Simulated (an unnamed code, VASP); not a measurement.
# Cross-check of VO2 between VASP and the unnamed code, part 3 of 3

Wanted: the spread between two codes on one cell, functional and k mesh. The cell is taken from a series of VASP runs on this material, whose earlier steps may have relaxed, scaled or displaced it; both programs get it as it stands.

VASP 6.6.1 and the unnamed code.

So far: Set-up; VASP: zone-centre phonons, LDA, DFT+U.

**3. The unnamed code: zone-centre phonons, LDA, DFT+U**

Level of this step: the unnamed code beside VASP: Kohn-Sham DFT, plane waves, LDA, DFT+U (unnamed code).

The unnamed code runs on its default PAW (the set named soft_2) files.

The same cell, functional (in two slightly different forms), mesh and smearing now go to the unnamed code, which takes its cutoff from its data sets.

Input file input.yaml:

```yaml
crystal:
  lattice:
    - [5.3424908931, 0.0, 0.148021749]
    - [0.0, 4.4350195388, 0.0]
    - [-2.1585484251, 0.0, 4.888773297]
  atoms:
    - { symbol: V, position: [0.2500551738, 0.9998796099, 0.249999873], spin: 1.051 }
    - { symbol: V, position: [0.7499448262, 0.4998796099, 0.250000127], spin: 1.051 }
    - { symbol: V, position: [0.7499448262, 0.0001203901, 0.750000127], spin: 1.051 }
    - { symbol: V, position: [0.2500551738, 0.5001203901, 0.749999873], spin: 1.051 }
    - { symbol: O, position: [0.0997190749, 0.7998236279, 0.8999944217], spin: -0.041 }
    - { symbol: O, position: [0.9002809251, 0.2998236279, 0.6000055783], spin: -0.041 }
    - { symbol: O, position: [0.9002809251, 0.2001763721, 0.1000055783], spin: -0.041 }
    - { symbol: O, position: [0.0997190749, 0.7001763721, 0.3999944217], spin: -0.041 }
    - { symbol: O, position: [0.4002057609, 0.2996336517, 0.0997437883], spin: -0.04 }
    - { symbol: O, position: [0.5997942391, 0.7996336517, 0.4002562117], spin: -0.04 }
    - { symbol: O, position: [0.5997942391, 0.7003663483, 0.9002562117], spin: -0.04 }
    - { symbol: O, position: [0.4002057609, 0.2003663483, 0.5997437883], spin: -0.04 }
hamiltonian:
  xc: lda
  pseudopotentials: { kind: paw }
  hubbard: { sites: [{ species: V, l: d, u_eff: 4.0 }] }
magnetization:
  spin_polarized: true
kpoints:
  mp_grid: { grid: [4, 5, 4] }
scf:
  occupations: { method: gaussian, width: 0.05 }
phonons:
  method: dfpt
  qpoints: [[0, 0, 0]]
```

Launch:

```bash
$ dft run input.yaml --threads 4 --pin off --max-ram 9216MiB --backend cpu --events-out ev --progress --plain --runs-dir out
```

Numbers of over 12 decimals in the logs are rounded to 6 here.

What it wrote:

```text
V: projections on atomic orbitals take those of the free atom [Ne] 3s2 3p6 3d3 4s2, of charge +0.00 (hamiltonian.pseudopotentials.projection_atoms); the dataset's partial waves leave at most 5.8e-7 of an orbital's norm unspanned inside its sphere
O: projections on atomic orbitals take those of the free atom [He] 2s2 2p4, of charge +0.00 (hamiltonian.pseudopotentials.projection_atoms); the dataset's partial waves leave at most 1.9e-8 of an orbital's norm unspanned inside its sphere
Engine: dft, aarch64-unknown-linux-gnu
Pseudopotentials: kind: paw
Pseudopotential: V, paw, valence charge 13, recommended cutoff 420 eV (normal), V.paw
Pseudopotential: O, paw, valence charge 6, recommended cutoff 420 eV (normal), O.paw
Functional definition: SPW92
  exchange = slater_x
  correlation = pw_c
Crystal: 12 atoms, lattice volume = 117.252 Å³
Basis set: ecut = 420 eV, 2281 PW (Γ), exchange–correlation on 72×60×72 points (8 copies of the dense FFT grid, shifted against one another)
Bands: 65, of which v1, the nominal top of the filled ones, is band 50 counted from 1 (49 counted from 0)
Symmetry: 4 space group operations
Space group: P21/c (ITA 14), of the structure as read, at distance tolerance 4.9e-5 Å
Magnetic group: BNS 14.75 (UNI 82), of the structure as read, at distance tolerance 4.9e-5 Å
k-points: 30 of 80
Non-local potential: V, projectors of the file, l = 0: 3, l = 1: 2, l = 2: 3, l = 3: 1
Non-local potential: O, projectors of the file, l = 0: 2, l = 1: 2, l = 2: 1
PAW form: soft (Blöchl's): semilocal exchange-correlation on the pseudo side does not see the compensation charge
PAW frozen core: V, regenerated for the run's functional, and the local potential with it (the file was generated under x = pbe(κ = 0.804, μ = 0.219515), c = pbe(β = 0.066725))
PAW frozen core: O, regenerated for the run's functional, and the local potential with it (the file was generated under x = pbe(κ = 0.804, μ = 0.219515), c = pbe(β = 0.066725))
PAW one-centre angular grid: V, 590 points (default); XC on 64 Gauss nodes
PAW one-centre angular grid: O, 110 points (default); XC on 64 Gauss nodes
Initial density: superposition of atomic densities (chi_scale 0.1, normalization cell, long waves kept (reshape's long-wave potential 0.00 eV rms))
Starting moments: Σ|m| = 4.528 μB on 12 of 12 sites
Initial wavefunctions: pseudopotential atomic-orbital guess
Functional: x = slater, c = lda
SCF 1 converged in 51 iterations: F = -15876.910095 eV  dr2 = 6.49e-9
  greatest PAW one-centre occupation: 1.000 electrons in one spin orbital (limit 2), on the V atom at site 3 (counted from 0), in its partial waves of l = 0
Initial density: handed on by an earlier stage of this run
Starting moments: Σ|m| = 4.528 μB on 12 of 12 sites; this step starts from the density that it was given
Initial wavefunctions: those handed on with the density
SCF 2 converged in 20 iterations: F = -15878.242303 eV  dr2 = 3.35e-10
Symmetry: 2 space group operations
k-points: 30 of 80 (time reversal used)
Initial density: read from a saved state, or passed on in memory by an earlier SCF of this step, an earlier step, the calling program or the single point that the run made first
Initial wavefunctions: those read from a saved state, or passed on in memory by an earlier step or the calling program
k-points: 42 of 80 (irreducible under 1 space group operation, time reversal used)
Stability of the state it starts from, as read at its close in the collinear treatment: not read negative (a value of 1 − χ₀K of 0.090, by a stability probe under the symmetry group of the SCF that read it); nothing settles its magnetic order
iter 1 solved again at ethr=3.75e-8 eV; its pass at ethr=3.10e-3 eV (dr2=3.75e-5 eV) is discarded
SCF iter   1: F=—  HF=-15878.242301 eV  |F-HF|=—  |Δ(HF+E_count)|=         —  Δρ=6.19e-7 (↑6.19e-7 ↓4.48e-7)  dr2=8.67e-10  dr2_m=2.37e-11  M=4.000 μB ∫|m|=4.955 μB  β_m=0.30  ethr=3.75e-8  ⟨swp⟩=3.5  Hψ=33002  notcnv=0
eigensolver tolerance schedule: the retry pair's looser diagonalisation over-reported the residual by 43217.84 of it (diagonalisation noise at 1.09 of the residual, at the tolerance the schedule requests for it); recorded, not acted on — ethr = c·dr2/N_el stays at c = 1.0e-1
preconditioner: auto → Resta (q_TF=auto, 2.657 Å⁻¹)  ε∞=9.3  [insulator: Δε(μ)=0.924 eV  Ē_g=9.798 eV  σ=0.050 eV  W_gap=1.00  n_scr=34 (ndim 8)  ℏωp=28.3 eV  f_vac=0.002  D(μ)=0.00/eV (n_scr^D=0)  ε∞_Penn≈9.3]
spin=Collinear: Resta preconditioning applied to the charge; magnetization (m = ρ↑ − ρ↓) channel mixes plain (no charge-response kernel on spin).
SCF iter   2: F=—  HF=-15878.242303 eV  |F-HF|=—  |Δ(HF+E_count)|=   1.55e-6  Δρ=3.42e-7 (↑3.06e-7 ↓3.42e-7)  dr2=4.46e-10  dr2_m=1.25e-11  M=4.000 μB ∫|m|=4.955 μB  β_m=0.30  ethr=1.00e-12  ⟨swp⟩=3.8  Hψ=12991  notcnv=0
SCF iter   3: F=—  HF=-15878.242303 eV  |F-HF|=—  |Δ(HF+E_count)|=  4.73e-11  Δρ=1.76e-7 (↑1.76e-7 ↓1.42e-7)  dr2=7.21e-11  dr2_m=1.19e-11  M=4.000 μB ∫|m|=4.955 μB  β_m=0.42  ethr=1.00e-12  ⟨swp⟩=1.4  Hψ=5542  notcnv=0
SCF iter   4: F=—  HF=-15878.242303 eV  |F-HF|=—  |Δ(HF+E_count)|=  2.18e-11  Δρ=1.87e-7 (↑1.87e-7 ↓5.55e-8)  dr2=5.33e-11  dr2_m=7.49e-12  M=4.000 μB ∫|m|=4.955 μB  β_m=0.71  ethr=1.00e-12  ⟨swp⟩=1.0  Hψ=5460  notcnv=0
SCF iter   5: F=-15878.242303 eV  HF=-15878.242303 eV  |F-HF|=0.00e0  |Δ(HF+E_count)|=  2.55e-11  Δρ=6.25e-8 (↑6.25e-8 ↓2.61e-8)  dr2=3.01e-12  dr2_m=1.06e-12  M=4.000 μB ∫|m|=4.955 μB  ethr=1.00e-12  ⟨swp⟩=4.0  Hψ=20757  notcnv=0
SCF 3 converged in 5 iterations: F = -15878.242303 eV  dr2 = 3.01e-12
NSCF: frozen V_eff on 30 k-points
NSCF: frozen V_eff on 30 k-points
DFPT response loops at q = (0, 0, 0) (fractional): preconditioner auto → Resta (q_TF=auto, 2.657 Å⁻¹)  ε∞=8.1 (no band partly filled); β = 1.00, the filter's whole step (`scf.mixing.beta` (0.30) is not read by the response loops at its default; to damp them type it under 1.00, their step now; it binds the ground state too); Anderson in place of MSR1
SCF converged after 5 iterations
Magnetization: 4.0000 μB (52.0000 up, 48.0000 down)
Absolute magnetization: 4.9557 μB (∫|ρ↑−ρ↓|, with the PAW one-centre terms)
Spin contamination: 0.0621 ħ² per cell (⟨S²⟩ above its minimum at these occupations)
Per-site moments (μB) at R_I (Å): [(0.849040, 0.776367), (0.849040, 0.776367), (0.849040, 0.776367), (0.849040, 0.776367), (-0.052536, 0.776367), (-0.052536, 0.776367), (-0.052536, 0.776367), (-0.052536, 0.776367), (-0.052442, 0.776531), (-0.052442, 0.776531), (-0.052442, 0.776531), (-0.052442, 0.776531)]
Free energy (F): -15878.242303 eV
Harris-Foulkes:  -15878.242303 eV  (|F-HF|=0.00e0)
Internal energy: -15878.242303 eV  (E = F + TS)
E sigma→0 (E₀):  -15878.242303 eV
Fermi energy:    10.270159 eV
--- Per-component energies (eV) ---
  E_band       = -900.132569
  E_kinetic    = 2729.781815
  E_local      = -6997.286835  (includes V_loc(G=0)·N_el)
  E_nonlocal   = 213.824760
  E_hartree    = 2808.412971
  E_xc         = -1095.576615
  E_vxc        = -1403.115973  (∫ρ·V_xc dr)
  E_hubbard    = 12.593600  (on-site DFT+U / exact-exchange correction)
  E_vhub       = 0.226093  (the Hubbard potential's part of the band-sum identity)
  E_paw        = -5407.247140  (= ΣΔE_a)
  E_vpaw       = -1060.409751  (= ΣTr[D̂ρ^β])
  E_aug_tail   = 0.021350  (compensation charges beyond the density's cutoff)
  E_ewald      = -8144.926179
  E_core_change = 2.159971  (= ΣΔE_core)
  E_smearing   = -0.000000  (= −TS)
  E_closure    = 0.000000  (closes the sum)
  Σ components = -15878.242303   (vs F -15878.242303, Δ=0.00e0)
--- Band table (eV; the first three rows and the last of 84) ---
  k-point 0 ↑: bands = [... 46 lower, 8.8463, 8.8631, 8.8633, 9.2535, 9.2543, 9.8090, 10.7330, 10.7333, ... 11 higher]
  k-point 1 ↑: bands = [... 46 lower, 8.6929, 9.1584, 9.1643, 9.3110, 9.3541, 9.5728, 10.8674, 10.9961, ... 11 higher]
  k-point 2 ↑: bands = [... 46 lower, 9.0764, 9.0764, 9.3594, 9.3594, 9.6248, 9.6248, 10.9945, 10.9945, ... 11 higher]
  k-point 41 ↓: bands = [... 46 lower, 8.3951, 8.6821, 11.7659, 12.0774, 12.1155, 12.2610, 12.7509, 12.9915, ... 11 higher]
Occupation matrices written to <dir>
--- Phonons (Γ-DFPT): 9 representative perturbations + reference (Σ response iterations 73) ---
  ASR residual: 3.609e-5 → 0.000e0 eV/Å²; symmetrization residual: 2.547e-6 eV/Å²
  ASR residual per site (eV/Å²): 1.12e-5 1.12e-5 1.12e-5 1.12e-5 3.61e-5 3.61e-5 3.61e-5 3.61e-5 9.54e-6 9.54e-6 9.54e-6 9.54e-6
  Γ frequencies (cm⁻¹): 0.00 0.00 0.00 86.05 86.80 89.87 90.17 156.50 164.76 216.64 216.64 245.49 245.77 264.56 307.49 307.54 402.39 402.87 404.57 404.70 424.61 457.26 457.28 467.32 467.58 480.93 480.98 491.54 497.25 497.30 526.18 553.94 553.96 651.91 652.39 796.48
  non-analytic LO–TO correction: not included (Born effective charges unavailable; polar crystals: no LO–TO splitting at Γ)
--- Phonons (arbitrary-q DFPT): 1 explicit q-point ---
  q = [0, 0, 0] (of the zone-centre solve; hermiticity 2.79e-7, symmetrization 1.15e-13): -0.00 -0.00 -0.00 86.05 86.80 89.87 90.17 156.50 164.76 216.64 216.64 245.49 245.77 264.56 307.49 307.54 402.39 402.87 404.57 404.70 424.61 457.26 457.28 467.32 467.58 480.93 480.98 491.54 497.25 497.30 526.18 553.94 553.96 651.91 652.39 796.48
  sum rule: each row above includes the acoustic sum rule's correction from the zone centre's row sums; it moved no ω² by more than (0.85 cm⁻¹)²
```

It took 6.8 min on 4 threads of Arm Neoverse V2, shared host; peak memory 5.1 GiB.

**4. Side by side**

Known differences besides the potentials themselves: U acts on the PAW sphere in VASP and on atomic orbitals in the unnamed code, so only states and trends compare; the two LDA forms differ slightly; the cutoff is 420 eV in the unnamed code and 520 eV in VASP; VASP's log shows a relativistic correction to its local exchange, the unnamed code's none; VASP uses finite displacements, the unnamed code perturbation theory. Total energies have different zeros and are not compared.

Zone-centre modes by rising frequency (cm⁻¹; imaginary ones negative):

| program | modes |
| --- | --- |
| unnamed code | 0.0, 0.0, 0.0, 86.0, 86.8, 89.9, 90.2, 156.5, 164.8, 216.6, 216.6, 245.5, 245.8, 264.6, 307.5, 307.5, 402.4, 402.9, 404.6, 404.7, 424.6, 457.3, 457.3, 467.3, 467.6, 480.9, 481.0, 491.5, 497.2, 497.3, 526.2, 553.9, 554.0, 651.9, 652.4, 796.5 |
| VASP | -0.4, -0.2, -0.1, 146.2, 172.7, 184.8, 184.9, 209.5, 209.9, 212.9, 212.9, 263.9, 264.1, 303.5, 303.6, 340.1, 420.5, 430.1, 430.2, 439.7, 439.8, 489.6, 489.6, 492.5, 492.9, 494.4, 494.5, 527.7, 535.1, 535.1, 569.5, 599.7, 599.7, 671.1, 671.6, 817.8 |

The two lists differ in the order or number of single and degenerate modes, so they aren't paired one by one.

**5. What came out**

| Quantity | Value |
| --- | --- |
| r.m.s. difference of the optical zone-centre modes, each program's sorted by frequency (zone-centre phonons, LDA, DFT+U) | 41 cm⁻¹ |

In words: The r.m.s. difference of the optical zone-centre modes, each program's sorted by frequency is 41 cm⁻¹ (zone-centre phonons, LDA, DFT+U). How closely two codes agree says nothing of how well the functional describes the real material.

[Lines on the potential files, build, host, timing and source positions are cut from VASP's logs without a mark.]

[Logs are printed without paths, hosts, clocks, repeated set-up lines and the standing remarks that a program may print on its own settings, such as how far it seeks lower states.]

[Hosts, paths, dates, database ids (printed as entryN), source tags and the programs' standing remarks are cut or masked in the printed files.]
